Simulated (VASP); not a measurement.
# MgRh (Pm-3m) in VASP: further runs

The runs below take MgRh through single point, with PBEsol, BLYP, r2SCAN.

Everything below comes from runs of VASP 6.6.1. Logs are shortened: lines on timing, memory, paths and dates and some standing lists are left out, and cuts for length are marked.

## 1. The cell of the first run

It takes space group Pm-3m (No. 221, cubic). The conventional cell has a = 3.099 Å, b = 3.099 Å, c = 3.099 Å, α = 90.00°, β = 90.00°, γ = 90.00°. Mg (site symmetry m-3m) has 8 Rh at 2.68 Å and 6 Mg at 3.10 Å within 3.5 Å. Within 3.5 Å of Rh (site symmetry m-3m) lie 8 Mg at 2.68 Å and 6 Rh at 3.10 Å.

## 2. Single point, PBEsol

INCAR

```
SYSTEM = MgRh
PREC = Accurate
ENCUT = 520
EDIFF = 1E-7
ISMEAR = 1
SIGMA = 0.15
LREAL = .False.
LASPH = .True.
NELM = 80
ALGO = Normal
ISIF = 2
LWAVE = .False.
LCHARG = .False.
GGA = PS
NBANDS = 16
```

KPOINTS

```
Automatic mesh
0
Gamma
  10 10 10
  0 0 0
```

POSCAR

```
MgRh
1.0
    3.0992000000      0.0000000000      0.0000000000
    0.0000000000      3.0992000000      0.0000000000
    0.0000000000      0.0000000000      3.0992000000
Mg Rh
1 1
Direct
    0.0000000000      0.0000000000      0.0000000000
    0.5000000000      0.5000000000      0.5000000000
```

Potentials or basis: VASP PAW PBE potentials, release 64 (Mg, Rh_pv).

The run is started by

```
cat potpaw_PBE.64/Mg/POTCAR potpaw_PBE.64/Rh_pv/POTCAR > POTCAR
mpirun -np 1 vasp_std > vasp.out
```

OUTCAR:

```text
SYSTEM = MgRh
   PREC = Accurate
   ENCUT = 520
   EDIFF = 1E-7
   ISMEAR = 1
   LREAL = .False.
   LASPH = .True.
   NELM = 80
   ISIF = 2
   GGA = PS

 ion  position               nearest neighbor table
   1  0.000  0.000  0.000-   2 2.68   2 2.68   2 2.68   2 2.68   2 2.68   2 2.68   2 2.68   2 2.68

   2  0.500  0.500  0.500-   1 2.68   1 2.68   1 2.68   1 2.68   1 2.68   1 2.68   1 2.68   1 2.68

  LATTYP: Found a simple cubic cell.
 ALAT       =     3.0992000000

  Lattice vectors:

 A1 = (   3.0992000000,   0.0000000000,   0.0000000000)
 A2 = (   0.0000000000,   3.0992000000,   0.0000000000)
 A3 = (   0.0000000000,   0.0000000000,   3.0992000000)

Analysis of symmetry for initial positions (statically):
=====================================================================
 Subroutine PRICEL returns:
 Original cell was already a primitive cell.

 Routine SETGRP: Setting up the symmetry group for a
 simple cubic supercell.

 Subroutine GETGRP returns: Found 48 space group operations
 (whereof 48 operations were pure point group operations)
 out of a pool of 48 trial point group operations.

The static configuration has the point symmetry O_h .

Analysis of symmetry for dynamics (positions and initial velocities):
=====================================================================
 Subroutine PRICEL returns:
 Original cell was already a primitive cell.

 Routine SETGRP: Setting up the symmetry group for a
 simple cubic supercell.

 Subroutine GETGRP returns: Found 48 space group operations
 (whereof 48 operations were pure point group operations)
 out of a pool of 48 trial point group operations.

The dynamic configuration has the point symmetry O_h .

 Subroutine INISYM returns: Found 48 space group operations
 (whereof 48 operations are pure point group operations),
 and found     1 'primitive' translations

----------------------------------------------------------------------------------------

                                     Primitive cell

  volume of cell :      29.7679

  direct lattice vectors                    reciprocal lattice vectors
     3.099200000  0.000000000  0.000000000     0.322663913  0.000000000  0.000000000
     0.000000000  3.099200000  0.000000000     0.000000000  0.322663913  0.000000000
     0.000000000  0.000000000  3.099200000     0.000000000  0.000000000  0.322663913

[... 76 lines left out ...]
   ICHARG =      2    charge: 1-file 2-atom 10-const
   ISPIN  =      1    spin polarized calculation?
   LNONCOLLINEAR =      F non collinear calculations
   LSORBIT =      F    spin-orbit coupling
   LASPH  =      T    aspherical Exc in radial PAW
   ENCUT  =  520.0 eV  38.22 Ry    6.18 a.u.   5.76  5.76  5.76*2*pi/ulx,y,z
   NELM   =     80;   NELMIN=  2; NELMDL= -5     # of ELM steps
   EDIFF  = 0.1E-06   stopping-criterion for ELM
   LREAL  =      F    real-space projection
   EDIFFG = 0.1E-05   stopping-criterion for IOM
   NSW    =      0    number of steps for IOM
   IBRION =     -1    ionic relax: 0-MD 1-quasi-New 2-CG
   NFREE  =      0    steps in history (QN), initial steepest desc. (CG)
   ISIF   =      2    stress and relaxation
   ISYM   =      2    0-nonsym 1-usesym 2-fastsym
   POTIM  = 0.5000    time-step for ionic-motion
   TEBEG  =    0.0;   TEEND  =   0.0 temperature during run
   PSTRESS=    0.0 pullay stress
   NELECT =      17.0000    total number of electrons
   NUPDOWN=      -1.0000    fix difference up-down
   EMIN   =  10.00;   EMAX   =-10.00  energy-range for DOS
   EFERMI =   0.00;   METHOD = LEGACY
   ISMEAR =     1;   SIGMA  =   0.15  broadening in eV -4-tet -1-fermi 0-gaus
   EFERMI_NEDOS =   21; number of points for ismear=-14 and -15
   IALGO  =     38    algorithm
   IMIX   =      4    mixing-type and parameters
     AMIX     =   0.40;   BMIX     =  1.00
     AMIX_MAG =   1.60;   BMIX_MAG =  1.00
  volume/ion in A,a.u.               =      14.88       100.44
  Fermi-wavevector in a.u.,A,eV,Ry     =   1.358235  2.566692 25.100054  1.844802
  Thomas-Fermi vector in A             =   2.485085
   LORBIT       =      0    0 simple, 1 ext, 2 COOP (PROOUT), +10 PAW based schemes
   GGA     = PS    functional components
   LHFCALC =     F    Hartree Fock is set to
   AEXX    =    0.0000 exact exchange contribution
   IVDW    =     0    specifies the selected vdW correction
   LEPSILON=     F    determine dielectric tensor
   LRPA    =     F    only Hartree local field effects (RPA)
 non-spin polarized calculation
 Methfessel and Paxton  Order N= 1 SIGMA  =   0.15
  energy-cutoff  :      520.00
  volume of cell :       29.77
 maximum number of plane-waves:       840
 NGX is ok and might be reduce to    24
   NGX = 11   NGY = 11   NGZ = 11

 number of electron      17.0000011 magnetization

 Free energy of the ion-electron system (eV)
  ---------------------------------------------------
  ext. energy  EPLUGINS =         0.00000000
  ---------------------------------------------------
  free energy    TOTEN  =       -10.62527402 eV

  energy without entropy =      -10.62738469  energy(sigma->0) =      -10.62597758

 E-fermi :   6.6042     XC(G=0): -11.8140

 val. band max:        6.5569914537   @ k =   0.5000   0.0000   0.0000
 cond. band min:       6.6350856194   @ k =   0.4000   0.4000   0.3000
 fundamental gap:      0.0780941657
 Fermi energy:         6.6042179791

 k-point     1 :       0.0000    0.0000    0.0000
  band No.  band energies     occupation
      1     -38.5200      2.00000
      2     -38.5200      2.00000
      3     -38.5200      2.00000
      4      -0.4068      2.00000
      5       3.6883      2.00000
      6       3.6883      2.00000
[... 433 lines left out ...]
      3     -38.5232      2.00000
      4       1.3717      2.00000
      5       4.1501      2.00000
      6       4.2515      2.00000
[... 8 lines left out ...]
     15      22.3661      0.00000
     16      23.4615      0.00000

 [... further k-points ...]
[... 5 lines left out ...]
  --------------------------------------------------------------------------------------
  -------------------------------------------------------------------------------------
  Total       -0.3461512     -0.3461512     -0.3461512     -0.0000000     -0.0000000      0.0000000
  in kB      -18.6306315    -18.6306315    -18.6306315     -0.0000000     -0.0000000      0.0000000
  external PRESSURE =     -18.6306315 kB  Pullay stress =       0.0000000 kB

 VOLUME and BASIS-vectors are now :
 -----------------------------------------------------------------------------
  energy-cutoff  :      520.00
  volume of cell :       29.77
      direct lattice vectors                 reciprocal lattice vectors
     3.099200000  0.000000000  0.000000000     0.322663913  0.000000000  0.000000000
     0.000000000  3.099200000  0.000000000     0.000000000  0.322663913  0.000000000
     0.000000000  0.000000000  3.099200000     0.000000000  0.000000000  0.322663913

 POSITION                                       TOTAL-FORCE (eV/Angst)
 -----------------------------------------------------------------------------------
      0.00000      0.00000      0.00000         0.000000      0.000000      0.000000
      1.54960      1.54960      1.54960         0.000000      0.000000      0.000000
 -----------------------------------------------------------------------------------
    total drift:                                0.000000     -0.000000     -0.000000

  FREE ENERGIE OF THE ION-ELECTRON SYSTEM (eV)
  ---------------------------------------------------
  free  energy   TOTEN  =       -10.6252740246 eV

  energy  without entropy=      -10.6273846903  energy(sigma->0) =      -10.62597758
```

OSZICAR:

```text
N       E                     dE             d eps       ncg     rms          rms(c)
DAV:   1     0.123450270625E+03    0.12345E+03   -0.99674E+03  1888   0.102E+03
DAV:   2    -0.901472837471E+01   -0.13246E+03   -0.12585E+03  2024   0.297E+02
DAV:   3    -0.109704696553E+02   -0.19557E+01   -0.19521E+01  2152   0.390E+01
DAV:   4    -0.109818786869E+02   -0.11409E-01   -0.11409E-01  2128   0.308E+00
DAV:   5    -0.109820529561E+02   -0.17427E-03   -0.17427E-03  2240   0.384E-01    0.626E+00
DAV:   6    -0.107400550831E+02    0.24200E+00   -0.13326E+00  1864   0.132E+01    0.203E+00
DAV:   7    -0.106389517958E+02    0.10110E+00   -0.19065E-01  1856   0.513E+00    0.125E+00
DAV:   8    -0.106254863100E+02    0.13465E-01   -0.75635E-03  2104   0.736E-01    0.916E-02
DAV:   9    -0.106252924829E+02    0.19383E-03   -0.28182E-04  2272   0.144E-01    0.542E-02
DAV:  10    -0.106252744014E+02    0.18081E-04   -0.11198E-05  2168   0.342E-02    0.413E-03
DAV:  11    -0.106252741388E+02    0.26258E-06   -0.64839E-07  2216   0.905E-03    0.944E-04
DAV:  12    -0.106252740281E+02    0.11066E-06   -0.16459E-08  1120   0.103E-03    0.215E-04
DAV:  13    -0.106252740246E+02    0.35498E-08   -0.24171E-09  1080   0.348E-04
   1 F= -.10625274E+02 E0= -.10625978E+02  d E =0.211067E-02
```

stdout:

```text
POSCAR found type information on POSCAR MgRh
 POSCAR found :  2 types and       2 ions
 scaLAPACK will be used
 -----------------------------------------------------------------------------
|                                                                             |
|                                                                             |
|     You enforced a specific xc type in the INCAR file but a different       |
|     I HOPE YOU KNOW WHAT YOU ARE DOING!                                     |
|                                                                             |
 -----------------------------------------------------------------------------

 LDA part: xc-table for (Slater+PW92), standard interpolation
 POSCAR, INCAR and KPOINTS ok, starting setup
 FFT: planning ... GRIDC
 FFT: planning ... GRID_SOFT
 FFT: planning ... GRID
 WAVECAR not read
 entering main loop
```

It took 23 s on 1 thread of Intel Xeon 8259CL, shared host; peak memory 0.16 GiB.

Results:

```
Free energy            : -10.6253 eV
Pressure               : -1.9 GPa
Band gap on the k mesh : zero (an odd number of electrons rules out a gap without spin polarisation)
```

Caveat: the PAW data sets were made with another functional, which shifts forces and pressure a little.

## 3. Single point, BLYP

INCAR

```
PREC = Accurate
ENCUT = 520
EDIFF = 1E-6
ISMEAR = 1
SIGMA = 0.15
LREAL = False
LASPH = True
NELM = 60
ALGO = Normal
ISIF = 2
LWAVE = False
LCHARG = False
GGA = B5
ALDAX = 1.0
AGGAX = 1.0
AGGAC = 1.0
ALDAC = 0.0
NBANDS = 16
```

KPOINTS

```
Automatic mesh
0
Gamma
  10 10 10
```

POSCAR is that of step 2.

Potentials or basis: VASP PAW PBE potentials, release 64 (Mg, Rh_pv).

The run is started by

```
cat potpaw_PBE.64/Mg/POTCAR potpaw_PBE.64/Rh_pv/POTCAR > POTCAR
mpirun -np 1 vasp_std > vasp.out
```

Run time: 27 s. Hardware: 1 thread of Intel Xeon 8259CL, shared host; peak memory 0.16 GiB.

Results (log left out):

| Property | Result |
| --- | --- |
| Free energy | -8.0812 eV |
| Pressure | 6.8 GPa |
| Band gap on the k mesh | zero (an odd number of electrons rules out a gap without spin polarisation) |

Levels at points of the mesh, in eV from the Fermi level:
| k point | band 7 | band 8 | band 9 | band 10 | band 11 | band 12 |
| --- | --- | --- | --- | --- | --- | --- |
| (0.00, 0.00, 0.00) | -0.28 | -0.28 | -0.28 | 8.31 | 8.31 | 8.31 |
| (0.50, 0.00, 0.00) | -1.32 | -1.32 | -0.14 | 1.67 | 9.44 | 11.73 |
| (0.50, 0.50, 0.00) | -1.16 | 0.64 | 0.80 | 0.80 | 4.51 | 7.37 |
| (0.50, 0.50, 0.50) | 0.70 | 0.70 | 4.64 | 4.64 | 4.64 | 7.39 |

Caveat: the cell stands under pressure; the PAW data sets were made with another functional, which shifts forces and pressure a little.

## 4. Single point, r2SCAN

POSCAR is that of step 3.

INCAR.step1

```
SYSTEM = MgRh
PREC = Accurate
ENCUT = 520
ISMEAR = 1
SIGMA = 0.15
LREAL = .FALSE.
LASPH = .TRUE.
NELM = 60
NBANDS = 16
GGA = PE
ALGO = Normal
EDIFF = 1E-4
LWAVE = .TRUE.
LCHARG = .FALSE.
```

INCAR.step2

```
SYSTEM = MgRh
PREC = Accurate
ENCUT = 520
EDIFF = 1E-6
ISMEAR = 1
SIGMA = 0.15
LREAL = .FALSE.
LASPH = .TRUE.
NELM = 60
ALGO = Normal
ISIF = 2
LWAVE = .FALSE.
LCHARG = .TRUE.
METAGGA = R2SCAN
LMIXTAU = .TRUE.
LELF = .TRUE.
LVHAR = .TRUE.
NBANDS = 16
ISTART = 1
```

KPOINTS

```
Automatic mesh
0
G
  10 10 10
  0 0 0
```

The run is started by

```
cat potpaw_PBE.64/Mg/POTCAR potpaw_PBE.64/Rh_pv/POTCAR > POTCAR
cp INCAR.step1 INCAR
mpirun -np 1 vasp_std > vasp.out
cp INCAR.step2 INCAR
mpirun -np 1 vasp_std > vasp.out
```

Run time: 72 s. Hardware: 1 thread of Intel Xeon 8259CL, shared host; peak memory 0.16 GiB.

The run converged. Its results:

- Free energy: -29.2482 eV
- Pressure: -1.2 GPa
- Band gap on the k mesh: zero (an odd number of electrons rules out a gap without spin polarisation)

Levels at points of the mesh, in eV from the Fermi level:
| k point | band 7 | band 8 | band 9 | band 10 | band 11 | band 12 |
| --- | --- | --- | --- | --- | --- | --- |
| (0.00, 0.00, 0.00) | -0.33 | -0.33 | -0.33 | 8.86 | 8.86 | 8.86 |
| (0.50, 0.00, 0.00) | -1.41 | -1.41 | -0.18 | 1.82 | 9.66 | 12.40 |
| (0.50, 0.50, 0.00) | -1.25 | 0.69 | 0.69 | 0.75 | 4.83 | 7.83 |
| (0.50, 0.50, 0.50) | 0.81 | 0.81 | 4.78 | 4.78 | 4.78 | 8.42 |

Caveat: the PAW data sets were made with another functional, which shifts forces and pressure a little.

## 5. Overview

```csv
level,gap on the mesh (eV),pressure (GPa)
PBEsol,none,-1.9
BLYP,none,6.8
r2SCAN,none,-1.2
```

Alike in all rows: task single point; potentials or basis VASP PAW PBE potentials, release 64 (Mg, Rh_pv); no spin polarisation; cell as given; k mesh 10 × 10 × 10; cutoff (eV) 520; smearing methfessel-paxton 0.15 eV.

The pressure there spans -1.9 GPa (PBEsol) to 6.8 GPa (BLYP); a positive pressure means that this level wants a larger cell, a negative one a smaller.

Caveats: the PAW data sets were made with another functional, which shifts forces and pressure a little; the cell stands under pressure (at least some runs).

Total energies depend on the potentials used, so only differences within one code and one set of settings carry meaning.

The gap in the log of VASP goes by the Fermi energy; the results here count the filled bands.